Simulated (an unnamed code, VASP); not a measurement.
**Cross-check of MoSe2 between VASP and the unnamed code**

One calculation is typed for both programs; each brings its own data sets. How far apart do they land? Of the first pair: The structure shown is the start of the unnamed-code relaxation below; VASP solves that cell, so the two are compared at the walk's first step.

Program: the unnamed code. Level of theory: plane waves, with VASP 6.6.1 beside it; PBE. Results are calculated unless marked as measured.

### Step 1. The starting structure

The cell holds 6 atoms: 4 Se and 2 Mo. Its edges and angles: a = 3.288 Å, b = 3.288 Å, c = 25.675 Å, α = 90.0°, β = 90.0°, γ = 120.0°. It derives from MoSe2. Vacuum lies along c.

### Step 2. The unnamed code: relaxation, PBE

The unnamed code runs on its default PAW (the set named soft_2) files.

The two programs are compared at the cell with which this relaxation starts, whose forces are those of its first step.

Input file input.yaml:

```yaml
crystal:
  lattice:
    - [3.288, 0.0, 0.0]
    - [-1.644, 2.847491528, 0.0]
    - [0.0, 0.0, 25.675]
  atoms:
    - { symbol: Se, position: [0.333333333, 0.666666667, 0.688412853] }
    - { symbol: Mo, position: [0.666666667, 0.333333333, 0.625608569] }
    - { symbol: Se, position: [0.333333333, 0.666666667, 0.562804284] }
    - { symbol: Se, position: [0.666666667, 0.333333333, 0.437195716] }
    - { symbol: Mo, position: [0.333333333, 0.666666667, 0.374391431] }
    - { symbol: Se, position: [0.666666667, 0.333333333, 0.311587147] }
kpoints:
  mp_grid: { grid: [12, 12, 1] }
scf:
  occupations: { method: fermi_dirac, width: 0.02 }
  n_extra_bands: 8
hamiltonian:
  xc: pbe
  pseudopotentials: { kind: paw }
output:
  forces: true
  write_potential: true
  volumetric_format: []
relax:
  f_tol: 0.01
  max_steps: 40
  cell: { fix: [c, alpha, beta] }
```

Run with:

```console
> dft run input.yaml --threads 4 --pin off --max-ram 8192MiB --backend cpu --events-out ev --progress --plain --runs-dir out
```

Numbers of over 12 decimals in the logs are rounded to 6 here.

The log of the run:

```text
scf.n_extra_bands = 8 over 46 filled bands (N_el = 92.0): the run solves 54 bands
Engine: dft, x86_64-unknown-linux-gnu
Pseudopotentials: kind: paw
Pseudopotential: Se, paw, valence charge 16, recommended cutoff 420 eV (normal), Se.paw
Pseudopotential: Mo, paw, valence charge 14, recommended cutoff 420 eV (normal), Mo.paw
Functional definition: PBE
  parameter kappa = 0.804
  parameter beta = 0.066725
  exchange = pbe_x(kappa = kappa, mu = beta*pi^2/3)
  correlation = pbe_c(beta = beta)
Crystal: 6 atoms, lattice volume = 240.384 Å³
Basis set: ecut = 420 eV, 4765 PW (Γ), exchange–correlation on 48×48×360 points (8 copies of the dense FFT grid, shifted against one another)
Bands: 54, of which v1, the nominal top of the filled ones, is band 46 counted from 1 (45 counted from 0)
Symmetry: 12 space group operations
Space group: P-3m1 (ITA 164), of the structure as read, at distance tolerance 6.2e-5 Å
k-points: 19 of 144
Non-local potential: Se, projectors of the file, l = 0: 2, l = 1: 2, l = 2: 3, l = 3: 1
Non-local potential: Mo, projectors of the file, l = 0: 3, l = 1: 2, l = 2: 2, l = 3: 1
PAW form: soft (Blöchl's): semilocal exchange-correlation on the pseudo side does not see the compensation charge
PAW one-centre angular grid: Se, 590 points (default); XC on 64 Gauss nodes
PAW one-centre angular grid: Mo, 590 points (default); XC on 64 Gauss nodes
Initial density: superposition of atomic densities (neutral atoms: chi_scale 0, normalization atom), corrected by the library's trained network
Initial wavefunctions: pseudopotential atomic-orbital guess
Functional: x = pbe(κ = 0.804, μ = 0.219515), c = pbe(β = 0.066725)
SCF iter   1: F=—  HF=-31792.250533 eV  |F-HF|=—  |Δ(HF+E_count)|=         —  Δρ=3.86e-3  dr2=1.31e-1  ethr=1.77e-3  ⟨swp⟩=10.4  Hψ=4257  notcnv=0
preconditioner: auto → Resta (q_TF=auto, 2.325 Å⁻¹)  ε∞=4.3  [insulator: Δε(μ)=1.019 eV  Ē_g=7.951 eV  σ=0.020 eV  W_gap=1.00  n_scr=48 (ndim 8)  ℏωp=14.4 eV  f_vac=0.503  D(μ)=0.00/eV (n_scr^D=0)  ε∞_Penn≈4.3  vacuum switching on, ρ_ref=4.6e-3 e/Å³]
SCF iter   2: F=—  HF=-31792.250739 eV  |F-HF|=—  |Δ(HF+E_count)|=   2.06e-4  Δρ=2.44e-3  dr2=4.11e-2  ethr=1.43e-4  ⟨swp⟩=2.9  Hψ=1572  notcnv=0  defer=51
SCF iter   3: F=—  HF=-31792.248650 eV  |F-HF|=—  |Δ(HF+E_count)|=   2.09e-3  Δρ=1.53e-3  dr2=1.83e-3  ethr=4.46e-5  ⟨swp⟩=2.1  Hψ=1326  notcnv=0  defer=51
SCF iter   4: F=—  HF=-31792.251333 eV  |F-HF|=—  |Δ(HF+E_count)|=   2.68e-3  Δρ=2.11e-4  dr2=2.20e-4  ethr=1.99e-6  ⟨swp⟩=3.5  Hψ=2002  notcnv=0  defer=51
SCF iter   5: F=—  HF=-31792.251338 eV  |F-HF|=—  |Δ(HF+E_count)|=   4.28e-6  Δρ=5.61e-5  dr2=1.71e-5  ethr=2.39e-7  ⟨swp⟩=2.4  Hψ=1767  notcnv=0  defer=51
SCF iter   6: F=—  HF=-31792.251221 eV  |F-HF|=—  |Δ(HF+E_count)|=   1.17e-4  Δρ=6.61e-5  dr2=2.83e-5  ethr=1.86e-8  ⟨swp⟩=2.3  Hψ=1809  notcnv=0  defer=51
SCF iter   7: F=—  HF=-31792.251217 eV  |F-HF|=—  |Δ(HF+E_count)|=   3.40e-6  Δρ=1.06e-5  dr2=2.33e-6  ethr=1.86e-8  ⟨swp⟩=2.0  Hψ=1197  notcnv=0  defer=51
SCF iter   8: F=—  HF=-31792.251217 eV  |F-HF|=—  |Δ(HF+E_count)|=   1.03e-7  Δρ=3.84e-6  dr2=1.63e-7  ethr=2.53e-9  ⟨swp⟩=2.0  Hψ=1143  notcnv=0  defer=51
SCF iter   9: F=-31792.251217 eV  HF=-31792.251217 eV  |F-HF|=8.19e-10  |Δ(HF+E_count)|=   2.05e-8  Δρ=5.89e-7  dr2=1.44e-9  ethr=1.09e-10  ⟨swp⟩=10.2  Hψ=7088  notcnv=0
SCF 1 converged in 9 iterations: F = -31792.251217 eV  dr2 = 1.44e-9
  greatest PAW one-centre occupation: 1.000 electrons in one spin orbital (limit 2), on the Se atom at site 3 (counted from 0), in its partial waves of l = 2
relax step   1: F+E_penalty+E_count = -31792.25121706 eV  Δ(F+E_penalty+E_count) = +0.000e0 eV  max|allowed force component| = 1.193e0 eV/Å  Δτ_max = 0.0000 Å  P = +3.854 GPa  Ω = 240.384 Å³  fix = [c, alpha, beta]  reactions: c +5.487 GPa  (9 SCF iters, dr2 threshold 1.00e-7 eV, accepted)
Crystal: 6 atoms, lattice volume = 244.430 Å³
Basis set: ecut = 420 eV, 4825 PW (Γ), exchange–correlation on 48×48×360 points (8 copies of the dense FFT grid, shifted against one another)
Initial density: handed on by an earlier stage of this run
Initial wavefunctions: those handed on with the density
iter 1 solved again at ethr=3.44e-4 eV; its pass at ethr=3.10e-3 eV (dr2=3.16e-1 eV) is discarded
SCF iter   1: F=—  HF=-31792.395331 eV  |F-HF|=—  |Δ(HF+E_count)|=         —  Δρ=9.49e-3  dr2=3.17e-1  ethr=3.44e-4  ⟨swp⟩=1.9  Hψ=4896  notcnv=0
preconditioner: auto → Resta (q_TF=auto, 2.318 Å⁻¹)  ε∞=4.6  [insulator: Δε(μ)=1.180 eV  Ē_g=7.530 eV  σ=0.020 eV  W_gap=1.00  n_scr=60 (ndim 8)  ℏωp=14.3 eV  f_vac=0.488  D(μ)=0.00/eV (n_scr^D=0)  ε∞_Penn≈4.6  vacuum switching on, ρ_ref=4.1e-3 e/Å³]
SCF iter   2: F=—  HF=-31792.367102 eV  |F-HF|=—  |Δ(HF+E_count)|=   2.82e-2  Δρ=5.65e-3  dr2=1.41e-1  ethr=3.44e-4  ⟨swp⟩=2.2  Hψ=1401  notcnv=0
[...]
preconditioner: auto → Resta (q_TF=auto, 2.317 Å⁻¹)  ε∞=4.5  [insulator: Δε(μ)=1.439 eV  Ē_g=7.612 eV  σ=0.020 eV  W_gap=1.00  n_scr=60 (ndim 8)  ℏωp=14.2 eV  f_vac=0.497  D(μ)=0.00/eV (n_scr^D=0)  ε∞_Penn≈4.5  vacuum switching on, ρ_ref=4.2e-3 e/Å³]
SCF iter   2: F=—  HF=-31792.455974 eV  |F-HF|=—  |Δ(HF+E_count)|=   7.64e-3  Δρ=2.11e-4  dr2=3.96e-6  ethr=1.33e-8  ⟨swp⟩=3.1  Hψ=1542  notcnv=0
SCF iter   3: F=—  HF=-31792.458859 eV  |F-HF|=—  |Δ(HF+E_count)|=   2.89e-3  Δρ=7.37e-5  dr2=1.71e-6  ethr=4.30e-9  ⟨swp⟩=3.1  Hψ=1536  notcnv=0
SCF iter   4: F=—  HF=-31792.459442 eV  |F-HF|=—  |Δ(HF+E_count)|=   5.83e-4  Δρ=1.17e-5  dr2=1.68e-7  ethr=1.85e-9  ⟨swp⟩=2.3  Hψ=1336  notcnv=0
SCF iter   5: F=—  HF=-31792.459468 eV  |F-HF|=—  |Δ(HF+E_count)|=   2.61e-5  Δρ=3.23e-6  dr2=6.82e-8  ethr=1.82e-10  ⟨swp⟩=2.5  Hψ=1764  notcnv=0
SCF iter   6: F=—  HF=-31792.459470 eV  |F-HF|=—  |Δ(HF+E_count)|=   2.25e-6  Δρ=1.03e-6  dr2=7.29e-9  ethr=7.41e-11  ⟨swp⟩=2.2  Hψ=1161  notcnv=0
SCF iter   7: F=—  HF=-31792.459470 eV  |F-HF|=—  |Δ(HF+E_count)|=   1.87e-7  Δρ=4.52e-7  dr2=2.22e-9  ethr=7.93e-12  ⟨swp⟩=2.1  Hψ=1311  notcnv=0
SCF iter   8: F=-31792.459470 eV  HF=-31792.459470 eV  |F-HF|=6.10e-9  |Δ(HF+E_count)|=   1.25e-8  Δρ=1.01e-7  dr2=2.73e-11  ethr=1.00e-12  ⟨swp⟩=7.0  Hψ=5959  notcnv=0
SCF 10 converged in 8 iterations: F = -31792.459470 eV  dr2 = 2.73e-11
relax step  10: F+E_penalty+E_count = -31792.45947041 eV  Δ(F+E_penalty+E_count) = -2.965e-4 eV  max|allowed force component| = 1.694e-4 eV/Å  Δτ_max = 0.0000 Å  P = -0.001 GPa  Ω = 245.124 Å³  fix = [c, alpha, beta]  reactions: c -0.000 GPa  stress off target by 1.27e-3 GPa on what of the cell is left free  SCF on the basis re-selected at this cell (its energy is not comparable with the rows above)  (8 SCF iters)
basis re-selected at this cell: Δ(F+E_penalty+E_count) = -2.965e-4 eV, ΔP = -0.001 GPa vs the last step (what re-selecting the basis moved, of the pressure what is left beyond the Pulay correction that the steps carried, after the strain that the cell walked since its last selection, with what the two solves' SCF thresholds leave and, on support functions, any second-order correction that the steps lacked; it is no m [...]
WARN: The input density's exchange-correlation potential varies sharply where the density is thin. Do not read a vacuum level from v_tot or v_xc, or from such a field of the output density. On a cell that repeats whose density bears no net charge and no dipole along the vacuum's axis use v_es (v_loc + v_h of the components); under efield.dipole_correction with no amplitude use v_es + v_field, which holds any external [...]
SCF converged after 8 iterations
Free energy (F): -31792.459470 eV
Harris-Foulkes:  -31792.459470 eV  (|F-HF|=6.10e-9)
Internal energy: -31792.459470 eV  (E = F + TS)
E sigma→0 (E₀):  -31792.459470 eV
Fermi energy:    3.985063 eV
--- Per-component energies (eV) ---
  E_band       = -2433.282385
  E_kinetic    = 1356.084091
  E_local      = -85205.211222  (includes V_loc(G=0)·N_el)
  E_nonlocal   = -2095.885678
  E_hartree    = 41888.188584
  E_xc         = -784.361042
  E_vxc        = -851.483993  (∫ρ·V_xc dr)
  E_paw        = -14048.356274  (= ΣΔE_a)
  E_vpaw       = 586.840006  (= ΣTr[D̂ρ^β])
  E_aug_tail   = -0.002246  (compensation charges beyond the density's cutoff)
  E_ewald      = 27097.084317
  E_smearing   = -0.000000  (= −TS)
  E_closure    = -0.000000  (closes the sum)
  Σ components = -31792.459470   (vs F -31792.459470, Δ=0.00e0)
--- Forces (eV/Å), atoms counted from 1 ---
  atom   1  Se    -0.00000000     0.00000000    -0.00010942
  atom   2  Mo    -0.00000000    -0.00000000    -0.00000013
  atom   3  Se     0.00000000     0.00000000     0.00016943
  atom   4  Se     0.00000000    -0.00000000    -0.00016943
  atom   5  Mo     0.00000000     0.00000000     0.00000013
  atom   6  Se     0.00000000    -0.00000000     0.00010942
  max |Σ_I F_I| component: 4.63e-18 eV/Å
--- Stress (GPa, compression-positive) ---
       -0.001274       0.000000       0.000000
        0.000000      -0.001274       0.000000
        0.000000       0.000000      -0.000293
  P = ⅓ Tr σ = -0.0009 GPa (-0.009 kbar)
--- Band table (eV; the first three rows and the last of 19) ---
  k-point 0: bands = [... 42 lower, 2.1079, 2.1079, 2.9175, 3.1472, 6.0840, 6.0840, 6.0876, 6.0876, ... 4 higher]
  k-point 1: bands = [... 42 lower, 2.2012, 2.3234, 2.9014, 3.0969, 5.8102, 5.8273, 5.8885, 5.9580, ... 4 higher]
  k-point 2: bands = [... 42 lower, 2.1577, 2.3273, 2.7741, 2.8777, 5.2411, 5.3941, 5.5308, 5.6400, ... 4 higher]
  k-point 18: bands = [... 42 lower, 1.1552, 1.1552, 3.2512, 3.2694, 4.7083, 4.7083, 5.7773, 5.9081, ... 4 higher]
--- Relaxed structure (9 steps of the walk, 9 accepted, 1 SCFs on fresh bases) ---
  F+E_penalty+E_count = -31792.45947041 eV   max|allowed force component| = 1.694e-4 eV/Å   (the final SCF, on the basis selected at the relaxed cell)
  cell:  # Å, volume = 245.1244 Å³
    - [3.320265, 0, 0]
    - [-1.660132, 2.875434, 0]
    - [0, 0, 25.675]
  atoms:
    - { symbol: Se, position: [0.333333, 0.666667, 0.712305] }
    - { symbol: Mo, position: [0.666667, 0.333333, 0.647311] }
    - { symbol: Se, position: [0.333333, 0.666667, 0.582306] }
    - { symbol: Se, position: [0.666667, 0.333333, 0.417694] }
    - { symbol: Mo, position: [0.333333, 0.666667, 0.352689] }
    - { symbol: Se, position: [0.666667, 0.333333, 0.287695] }
```

Wall time 90 s (4 threads of AMD EPYC (Zen 3), shared host); peak memory 0.8 GiB.

In the SCF lines HF is the Harris–Foulkes energy and dr2 the Hartree energy of the density residual, in eV; the loop may stop once dr2 is under the threshold and the program's other checks hold. Hψ counts applications of the Hamiltonian.

### Step 3. VASP: single point, PBE, start cell, pair 1

The same cell, functional, mesh and smearing now go to VASP, with its own data sets.

Lines of VASP's logs that name or quote its potential files are left out.

Input file INCAR:

```
SYSTEM = MoSe2
PREC = Accurate
ENCUT = 400
EDIFF = 1E-06
NELM = 120
ISMEAR = -1
SIGMA = 0.02
LREAL = .FALSE.
ALGO = Normal
GGA = PE
NBANDS = 32
LASPH = .TRUE.
LORBIT = 11
LWAVE = .FALSE.
LCHARG = .FALSE.
ISIF = 2
GGA_COMPAT = .FALSE.
EFERMI = MIDGAP
KPAR = 2
```

Input file POSCAR:

```
MoSe2
1.0
    3.2880000000      0.0000000000      0.0000000000
   -1.6440000000      2.8474920000      0.0000000000
    0.0000000000      0.0000000000     25.6750000000
Se Mo
4 2
Direct
    0.3333333333      0.6666666667      0.6884128530
    0.3333333333      0.6666666667      0.5628042843
    0.6666666667      0.3333333333      0.4371957157
    0.6666666667      0.3333333333      0.3115871470
    0.6666666667      0.3333333333      0.6256085686
    0.3333333333      0.6666666667      0.3743914314
```

Input file KPOINTS:

```
Automatic mesh
0
Gamma
12 12 1
0 0 0
```

The projector-augmented-wave data sets are Se and Mo_sv (PBE family, release 64).

Run with:

```console
> mpirun -np 2 vasp_std
```

The log of the run:

```text
[banner, memory and clock lines left out]
running    2 mpi-ranks, on    1 nodes
 distrk:  each k-point on    1 cores,    2 groups
 distr:  one band on    1 cores,    1 groups

 POSCAR found type information on POSCAR SeMo
 POSCAR found :  2 types and       6 ions
 LDA part: xc-table for (Slater+PW92), standard interpolation
 POSCAR, INCAR and KPOINTS ok, starting setup
 FFT: planning ... GRIDC
 FFT: planning ... GRID_SOFT
 FFT: planning ... GRID
 WAVECAR not read
 entering main loop
       N       E                     dE             d eps       ncg     rms          rms(c)
DAV:   1     0.365151319312E+03    0.36515E+03   -0.24746E+04  1568   0.112E+03
DAV:   2    -0.163338597130E+02   -0.38149E+03   -0.37236E+03  1536   0.296E+02
DAV:   3    -0.409574567574E+02   -0.24624E+02   -0.24331E+02  1536   0.673E+01
DAV:   4    -0.416158247009E+02   -0.65837E+00   -0.65402E+00  1536   0.110E+01
DAV:   5    -0.416361498557E+02   -0.20325E-01   -0.20295E-01  1568   0.167E+00    0.272E+01
DAV:   6    -0.403692853896E+02    0.12669E+01   -0.12499E+01  1312   0.192E+01    0.792E+00
DAV:   7    -0.401291950086E+02    0.24009E+00   -0.76586E+00  1352   0.136E+01    0.719E+00
DAV:   8    -0.397572928841E+02    0.37190E+00   -0.13813E+00  1528   0.647E+00    0.164E+00
DAV:   9    -0.397607194009E+02   -0.34265E-02   -0.12469E-01  1600   0.168E+00    0.992E-01
DAV:  10    -0.397554351986E+02    0.52842E-02   -0.24679E-02  1560   0.954E-01    0.134E-01
DAV:  11    -0.397552235537E+02    0.21164E-03   -0.10302E-03  1520   0.170E-01    0.483E-02
DAV:  12    -0.397550620908E+02    0.16146E-03   -0.24905E-04  1456   0.716E-02    0.263E-02
DAV:  13    -0.397550208196E+02    0.41271E-04   -0.30042E-04  1472   0.719E-02    0.248E-02
DAV:  14    -0.397551364003E+02   -0.11558E-03   -0.41516E-05  1504   0.323E-02    0.684E-03
DAV:  15    -0.397552123960E+02   -0.75996E-04   -0.24325E-05  1280   0.184E-02    0.133E-02
DAV:  16    -0.397552336960E+02   -0.21300E-04   -0.76177E-06  1288   0.124E-02    0.483E-03
DAV:  17    -0.397552654691E+02   -0.31773E-04   -0.36719E-06  1088   0.600E-03    0.309E-03
DAV:  18    -0.397552805764E+02   -0.15107E-04   -0.28640E-06  1040   0.456E-03    0.202E-03
DAV:  19    -0.397553011317E+02   -0.20555E-04   -0.88546E-07   976   0.237E-03    0.796E-04
DAV:  20    -0.397553156276E+02   -0.14496E-04   -0.54807E-07   928   0.140E-03    0.629E-04
DAV:  21    -0.397553266008E+02   -0.10973E-04   -0.82796E-07  1016   0.179E-03    0.540E-04
DAV:  22    -0.397553290755E+02   -0.24747E-05   -0.13923E-07   880   0.871E-04    0.208E-04
DAV:  23    -0.397553296608E+02   -0.58534E-06   -0.37944E-08   792   0.388E-04
   1 F= -.39755330E+02 E0= -.39755330E+02  d E =-.158067E-12
```

(Part 1 of 2 ends here.)

[Lines on the potential files, build, host, timing and source positions are cut from VASP's logs without a mark.]

[Logs are printed without paths, hosts, clocks, repeated set-up lines and the standing remarks that a program may print on its own settings, such as how far it seeks lower states.]

[Hosts, paths, dates, database ids (printed as entryN), source tags and the programs' standing remarks are cut or masked in the printed files.]

[VASP runs that did not converge can be left out without a line of their own.]
